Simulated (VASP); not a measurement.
# Sc3TlB (Pm-3m) in VASP: relaxation of cell and atoms with r2SCAN

Aim: the relaxation of cell and atoms of Sc3TlB with r2SCAN.

Everything below comes from runs of VASP 6.6.1. Logs are shortened: lines on timing, memory, paths and dates and some standing lists are left out, and cuts for length are marked.

## Step 1: The cell of the first run

Symmetry: Pm-3m, No. 221, cubic system. Conventional cell: a = 4.520 Å, b = 4.520 Å, c = 4.520 Å, α = 90.00°, β = 90.00°, γ = 90.00°. Sc (site symmetry 4/mmm) has 2 B at 2.26 Å within 3.0 Å. Within 4.2 Å of Tl (site symmetry m-3m) lie 12 Sc at 3.20 Å and 8 B at 3.91 Å. Within 3.0 Å of B (site symmetry m-3m) lie 6 Sc at 2.26 Å.

## Step 2: Relaxation of cell and atoms, r2SCAN

POSCAR

```
Sc3TlB
1.0
    4.5200000000      0.0000000000      0.0000000000
    0.0000000000      4.5200000000      0.0000000000
    0.0000000000      0.0000000000      4.5200000000
Sc Tl B
3 1 1
Direct
    0.0000000000      0.5000000000      0.5000000000
    0.5000000000      0.0000000000      0.5000000000
    0.5000000000      0.5000000000      0.0000000000
    0.0000000000      0.0000000000      0.0000000000
    0.5000000000      0.5000000000      0.5000000000
```

INCAR.step1

```
  PREC = Accurate
  ENCUT = 600
  ISMEAR = -1
  SIGMA = 0.1
  LREAL = F
  LASPH = T
  NELM = 80
  GGA = PE
  ALGO = Normal
  EDIFF = 1E-4
  LWAVE = T
  LCHARG = F
```

INCAR.step2

```
  PREC = Accurate
  ENCUT = 600
  EDIFF = 1E-7
  ISMEAR = -1
  SIGMA = 0.1
  LREAL = F
  LASPH = T
  NELM = 80
  ALGO = Normal
  ISIF = 3
  LWAVE = F
  LCHARG = F
  METAGGA = R2SCAN
  LMIXTAU = T
  IBRION = 2
  NSW = 80
  EDIFFG = -0.01
  ISTART = 1
```

KPOINTS

```
regular mesh
0
Gamma
  7 7 7
```

Potentials or basis: VASP PAW PBE potentials, release 64 (Sc_sv, Tl_d, B).

Started as:

```sh
> cat potpaw_PBE.64/Sc_sv/POTCAR potpaw_PBE.64/Tl_d/POTCAR potpaw_PBE.64/B/POTCAR > POTCAR
> cp INCAR.step1 INCAR
> mpirun -np 1 vasp_std > vasp.out
> cp INCAR.step2 INCAR
> mpirun -np 1 vasp_std > vasp.out
```

OUTCAR:

```text
PREC = Accurate
   ENCUT = 600
   EDIFF = 1E-7
   ISMEAR = -1
   LREAL = F
   LASPH = T
   NELM = 80
   ISIF = 3
   METAGGA = R2SCAN
   IBRION = 2
   NSW = 80
   EDIFFG = -0.01
   ISTART = 1

 ion  position               nearest neighbor table
   1  0.000  0.500  0.500-   5 2.26   5 2.26   4 3.20   2 3.20   3 3.20   4 3.20   2 3.20   4 3.20
                             4 3.20   2 3.20   3 3.20   3 3.20   3 3.20   2 3.20
   2  0.500  0.000  0.500-   5 2.26   5 2.26   4 3.20   1 3.20   3 3.20   4 3.20   1 3.20   3 3.20
                             3 3.20   3 3.20   1 3.20   4 3.20   4 3.20   1 3.20
   3  0.500  0.500  0.000-   5 2.26   5 2.26   4 3.20   1 3.20   1 3.20   2 3.20   2 3.20   2 3.20
                             4 3.20   2 3.20   1 3.20   4 3.20   1 3.20   4 3.20
   4  0.000  0.000  0.000-   1 3.20   2 3.20   3 3.20   1 3.20   2 3.20   1 3.20   3 3.20   1 3.20
                             2 3.20   3 3.20   2 3.20   3 3.20
   5  0.500  0.500  0.500-   1 2.26   2 2.26   3 2.26   3 2.26   2 2.26   1 2.26

  LATTYP: Found a simple cubic cell.
 ALAT       =     4.5200000000

  Lattice vectors:

 A1 = (   4.5200000000,   0.0000000000,   0.0000000000)
 A2 = (   0.0000000000,   4.5200000000,   0.0000000000)
 A3 = (   0.0000000000,   0.0000000000,   4.5200000000)

Analysis of symmetry for initial positions (statically):
=====================================================================
 Subroutine PRICEL returns:
 Original cell was already a primitive cell.

 Routine SETGRP: Setting up the symmetry group for a
 simple cubic supercell.

 Subroutine GETGRP returns: Found 48 space group operations
 (whereof 48 operations were pure point group operations)
 out of a pool of 48 trial point group operations.

The static configuration has the point symmetry O_h .

Analysis of symmetry for dynamics (positions and initial velocities):
=====================================================================
 Subroutine PRICEL returns:
 Original cell was already a primitive cell.

 Routine SETGRP: Setting up the symmetry group for a
 simple cubic supercell.

 Subroutine GETGRP returns: Found 48 space group operations
 (whereof 48 operations were pure point group operations)
 out of a pool of 48 trial point group operations.

The dynamic configuration has the point symmetry O_h .

 Subroutine INISYM returns: Found 48 space group operations
 (whereof 48 operations are pure point group operations),
 and found     1 'primitive' translations

----------------------------------------------------------------------------------------

                                     Primitive cell

  volume of cell :      92.3454

  direct lattice vectors                    reciprocal lattice vectors
     4.520000000  0.000000000  0.000000000     0.221238938  0.000000000  0.000000000
     0.000000000  4.520000000  0.000000000     0.000000000  0.221238938  0.000000000
     0.000000000  0.000000000  4.520000000     0.000000000  0.000000000  0.221238938

  length of vectors
     4.520000000  4.520000000  4.520000000     0.221238938  0.221238938  0.221238938

  position of ions in fractional coordinates (direct lattice)
     0.000000000  0.500000000  0.500000000
     0.500000000  0.000000000  0.500000000
     0.500000000  0.500000000  0.000000000
     0.000000000  0.000000000  0.000000000
     0.500000000  0.500000000  0.500000000

  ion indices of the primitive-cell ions
   primitive index   ion index
                 1           1
                 2           2
                 3           3
                 4           4
                 5           5

----------------------------------------------------------------------------------------

 KPOINTS: regular mesh

Automatic generation of k-mesh.
 Grid dimensions read from file:
 generate k-points for:    7    7    7

 Generating k-lattice:

  Cartesian coordinates                     Fractional coordinates (reciprocal lattice)
     0.031605563  0.000000000  0.000000000     0.142857143  0.000000000  0.000000000
     0.000000000  0.031605563  0.000000000     0.000000000  0.142857143  0.000000000
     0.000000000  0.000000000  0.031605563     0.000000000  0.000000000  0.142857143

  Length of vectors
     0.031605563  0.031605563  0.031605563

  Shift w.r.t. Gamma in fractional coordinates (k-lattice)
     0.000000000  0.000000000  0.000000000

 Subroutine IBZKPT returns following result:
 ===========================================

 Found     20 irreducible k-points:

 Following reciprocal coordinates:
            Coordinates               Weight
  0.000000  0.000000  0.000000      1.000000
  0.142857  0.000000  0.000000      6.000000
  0.285714  0.000000  0.000000      6.000000
  0.428571  0.000000  0.000000      6.000000
  0.142857  0.142857  0.000000     12.000000
  0.285714  0.142857  0.000000     24.000000
[... 12 lines left out ...]
  0.428571  0.428571  0.285714     24.000000
  0.428571  0.428571  0.428571      8.000000
   k-points           NKPTS =     20   k-points in BZ     NKDIM =     20   number of bands    NBANDS=     29
   number of dos      NEDOS =    301   number of ions     NIONS =      5
   total plane-waves  NPLWV =  46656
   dimension x,y,z NGX =    36 NGY =   36 NGZ =   36
   dimension x,y,z NGXF=    72 NGYF=   72 NGZF=   72
   ions per type =               3   1   1
   NGX,Y,Z   is equivalent  to a cutoff of  13.24, 13.24, 13.24 a.u.
   NGXF,Y,Z  is equivalent  to a cutoff of  26.48, 26.48, 26.48 a.u.
 SYSTEM =  unknown system
   PREC   = accura    normal or accurate (medium, high low for compatibility)
   ISTART =      1    job   : 0-new  1-cont  2-samecut
   ICHARG =      0    charge: 1-file 2-atom 10-const
   ISPIN  =      1    spin polarized calculation?
   LNONCOLLINEAR =      F non collinear calculations
   LSORBIT =      F    spin-orbit coupling
   LASPH  =      T    aspherical Exc in radial PAW
   ENCUT  =  600.0 eV  44.10 Ry    6.64 a.u.   9.03  9.03  9.03*2*pi/ulx,y,z
   NELM   =     80;   NELMIN=  2; NELMDL=  0     # of ELM steps
   EDIFF  = 0.1E-06   stopping-criterion for ELM
   LREAL  =      F    real-space projection
   EDIFFG = -.1E-01   stopping-criterion for IOM
   NSW    =     80    number of steps for IOM
   IBRION =      2    ionic relax: 0-MD 1-quasi-New 2-CG
   NFREE  =      1    steps in history (QN), initial steepest desc. (CG)
   ISIF   =      3    stress and relaxation
   ISYM   =      2    0-nonsym 1-usesym 2-fastsym
   POTIM  = 0.5000    time-step for ionic-motion
   TEBEG  =    0.0;   TEEND  =   0.0 temperature during run
   PSTRESS=    0.0 pullay stress
   NELECT =      49.0000    total number of electrons
   NUPDOWN=      -1.0000    fix difference up-down
   EMIN   =  10.00;   EMAX   =-10.00  energy-range for DOS
   EFERMI =   0.00;   METHOD = LEGACY
   ISMEAR =    -1;   SIGMA  =   0.10  broadening in eV -4-tet -1-fermi 0-gaus
   EFERMI_NEDOS =   21; number of points for ismear=-14 and -15
   IALGO  =     38    algorithm
   IMIX   =      4    mixing-type and parameters
     AMIX     =   0.40;   BMIX     =  1.00
     AMIX_MAG =   1.60;   BMIX_MAG =  1.00
  volume/ion in A,a.u.               =      18.47       124.64
  Fermi-wavevector in a.u.,A,eV,Ry     =   1.325364  2.504574 23.899845  1.756589
  Thomas-Fermi vector in A             =   2.454830
   LORBIT       =      0    0 simple, 1 ext, 2 COOP (PROOUT), +10 PAW based schemes
   METAGGA = R2SCAN    functional components
   LHFCALC =     F    Hartree Fock is set to
   AEXX    =    0.0000 exact exchange contribution
   IVDW    =     0    specifies the selected vdW correction
   LEPSILON=     F    determine dielectric tensor
   LRPA    =     F    only Hartree local field effects (RPA)
 conjugate gradient relaxation of ions
 non-spin polarized calculation
  energy-cutoff  :      600.00
  volume of cell :       92.35
 maximum number of plane-waves:      3099
   NGX = 19   NGY = 19   NGZ = 19

--------------------------------------- Ionic step        1  -------------------------------------------

 number of electron      49.0000018 magnetization

 Free energy of the ion-electron system (eV)
  ---------------------------------------------------
  ext. energy  EPLUGINS =         0.00000000
  ---------------------------------------------------
  free energy    TOTEN  =       -96.60285341 eV

  energy without entropy =      -96.48481044  energy(sigma->0) =      -96.54383192

------------------------ aborting loop because EDIFF is reached ----------------------------------------

  FORCE on cell =-STRESS in cart. coord.  units (eV):
  Direction    XX          YY          ZZ          XY          YZ          ZX
  --------------------------------------------------------------------------------------
  -------------------------------------------------------------------------------------
  Total        6.0627341      6.0627341      6.0627341      0.0000000      0.0000000     -0.0000000
  in kB      105.1874191    105.1874191    105.1874191      0.0000000      0.0000000     -0.0000000
  external PRESSURE =     105.1874191 kB  Pullay stress =       0.0000000 kB

 VOLUME and BASIS-vectors are now :
 -----------------------------------------------------------------------------
  energy-cutoff  :      600.00
  volume of cell :       92.35
      direct lattice vectors                 reciprocal lattice vectors
     4.520000000  0.000000000  0.000000000     0.221238938  0.000000000  0.000000000
     0.000000000  4.520000000  0.000000000     0.000000000  0.221238938  0.000000000
     0.000000000  0.000000000  4.520000000     0.000000000  0.000000000  0.221238938

 POSITION                                       TOTAL-FORCE (eV/Angst)
 -----------------------------------------------------------------------------------
      0.00000      2.26000      2.26000         0.000000      0.000000      0.000000
      2.26000      0.00000      2.26000         0.000000      0.000000      0.000000
      2.26000      2.26000      0.00000         0.000000      0.000000      0.000000
      0.00000      0.00000      0.00000         0.000000      0.000000      0.000000
      2.26000      2.26000      2.26000         0.000000      0.000000      0.000000
 -----------------------------------------------------------------------------------
    total drift:                                0.000000      0.000000      0.000000

  FREE ENERGIE OF THE ION-ELECTRON SYSTEM (eV)
  ---------------------------------------------------
  free  energy   TOTEN  =       -96.6028534077 eV
[... 26 lines left out ...]
 POSITION                                       TOTAL-FORCE (eV/Angst)
 -----------------------------------------------------------------------------------
      0.00000      2.39220      2.39220         0.000000      0.000000      0.000000
      2.39220      0.00000      2.39220         0.000000      0.000000      0.000000
      2.39220      2.39220     -0.00000        -0.000000     -0.000000      0.000000
      0.00000      0.00000      0.00000        -0.000000     -0.000000      0.000000
      2.39220      2.39220      2.39220        -0.000000     -0.000000      0.000000
 -----------------------------------------------------------------------------------
    total drift:                                0.000000      0.000000      0.000000

  FREE ENERGIE OF THE ION-ELECTRON SYSTEM (eV)
  ---------------------------------------------------
  free  energy   TOTEN  =       -96.8051322499 eV

  energy  without entropy=      -96.6800946695  energy(sigma->0) =      -96.74261346

--------------------------------------- Ionic step        3  -------------------------------------------

 number of electron      48.9999975 magnetization

 Free energy of the ion-electron system (eV)
  ---------------------------------------------------
  ext. energy  EPLUGINS =         0.00000000
  ---------------------------------------------------
  free energy    TOTEN  =       -96.91147154 eV

  energy without entropy =      -96.79078189  energy(sigma->0) =      -96.85112671

 E-fermi :   4.5701     XC(G=0): -11.1143

 val. band max:        4.5553145961   @ k =   0.2857   0.2857   0.0000
 cond. band min:       4.5941425918   @ k =   0.1429   0.1429   0.0000
 fundamental gap:      0.0388279957
 Fermi energy:         4.5701311582

 k-point     1 :       0.0000    0.0000    0.0000
  band No.  band energies     occupation
      1     -46.6380      2.00000
      2     -46.5843      2.00000
      3     -46.5843      2.00000
      4     -24.4241      2.00000
      5     -24.4241      2.00000
      6     -24.4241      2.00000
[... 21 lines left out ...]
     28       7.5542      0.00000
     29       7.5542      0.00000
[... 619 lines left out ...]
 VOLUME and BASIS-vectors are now :
 -----------------------------------------------------------------------------
  energy-cutoff  :      600.00
  volume of cell :      102.61
      direct lattice vectors                 reciprocal lattice vectors
     4.681661653  0.000000000 -0.000000000     0.213599374 -0.000000000 -0.000000000
     0.000000000  4.681661653 -0.000000000    -0.000000000  0.213599374 -0.000000000
     0.000000000  0.000000000  4.681661653     0.000000000  0.000000000  0.213599374

 POSITION                                       TOTAL-FORCE (eV/Angst)
 -----------------------------------------------------------------------------------
      0.00000      2.34083      2.34083         0.000000      0.000000      0.000000
      2.34083      0.00000      2.34083         0.000000      0.000000      0.000000
      2.34083      2.34083     -0.00000        -0.000000     -0.000000      0.000000
      0.00000      0.00000      0.00000        -0.000000     -0.000000      0.000000
      2.34083      2.34083      2.34083        -0.000000     -0.000000      0.000000
 -----------------------------------------------------------------------------------
    total drift:                                0.000000      0.000000      0.000000

  FREE ENERGIE OF THE ION-ELECTRON SYSTEM (eV)
  ---------------------------------------------------
  free  energy   TOTEN  =       -96.9114715377 eV

  energy  without entropy=      -96.7907818890  energy(sigma->0) =      -96.85112671

 reached required accuracy - stopping structural energy minimisation
```

It took 6.3 min on 1 thread of Intel Xeon Platinum 8488C (Sapphire Rapids), shared host; peak memory 0.27 GiB.

What came out:

| Property | Result |
| --- | --- |
| Free energy | -96.9115 eV |
| Relaxed volume | 20.52 Å³/atom |
| Relaxed cell | a = 4.682 Å, b = 4.682 Å, c = 4.682 Å, α = 90.00°, β = 90.00°, γ = 90.00° |
| Space group after relaxing (to 0.1 Å) | Pm-3m (No. 221) |
| Energy gained by relaxing | 61.7 meV/atom |
| Ionic steps | 3 |
| Pressure after relaxing | 0.0 GPa |
| Band gap on the k mesh | zero (an odd number of electrons rules out a gap without spin polarisation) |

The path:
| step | energy change (eV) | largest force (eV/Å) | pressure (GPa) | volume (Å³) |
| --- | --- | --- | --- | --- |
| 1 | 0.0000 | 0.0000 | 10.52 | 92.35 |
| 2 | -0.2023 | 0.0000 | -4.65 | 109.52 |
| 3 | -0.3086 | 0.0000 | 0.00 | 102.61 |

Final structure:
```
Sc Tl B
1.0
     4.68166    0.00000    0.00000
     0.00000    4.68166    0.00000
     0.00000    0.00000    4.68166
Sc Tl B
3 1 1
Direct
  0.00000 0.50000 0.50000
  0.50000 0.00000 0.50000
  0.50000 0.50000 0.00000
  0.00000 0.00000 0.00000
  0.50000 0.50000 0.50000
```

Caveat: the PAW data sets were made with another functional, which shifts forces and pressure a little; spin-orbit coupling is left out, which moves the levels of the heavy elements. Zero-point motion and thermal expansion aren't in these numbers.

The gap in the log of VASP goes by the Fermi energy; the results here count the filled bands.